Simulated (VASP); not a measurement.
Rb4Hf2F11 (a cell with a defect), 17 atoms in the cell. The cell holds a defect, 17 atoms: a = 6.107 Å, b = 6.107 Å, c = 9.587 Å, α = 90.00°, β = 90.00°, γ = 120.00°. 

| Quantity | Value |
| --- | --- |
| Program | VASP 6.6.1 |
| Task | single point |
| Functional | PBE |
| Potentials or basis | VASP PAW PBE potentials, release 64 (Hf_pv, F, Rb_sv) |
| Cutoff | 520 eV |
| k mesh | 3 × 3 × 2 |
| Occupations | fermi-dirac, width 0.05 eV |
| Spin | no spin polarisation |
| Dipole correction | no |
| Further INCAR settings | LREAL = Auto; ALGO = Fast; EDIFF = 1e-06; NBANDS = 80 |

Potentials or basis: VASP PAW PBE potentials, release 64 (Hf_pv, F, Rb_sv).

The run is started by

```bash
$ cat potpaw_PBE.64/Hf_pv/POTCAR potpaw_PBE.64/F/POTCAR potpaw_PBE.64/Rb_sv/POTCAR > POTCAR
$ mpirun -np 1 vasp_std > vasp.out
```

Hardware: 1 thread of Intel(R) Xeon(R) 6975P-C (Granite Rapids) (shared host).

Problem. Estimate the wall time of this run.

Solution. Run time: 3.6 min on 1 thread of Intel(R) Xeon(R) 6975P-C (Granite Rapids) (shared host), peak memory 0.48 GiB. Counts: scf iterations 21, k points 10.
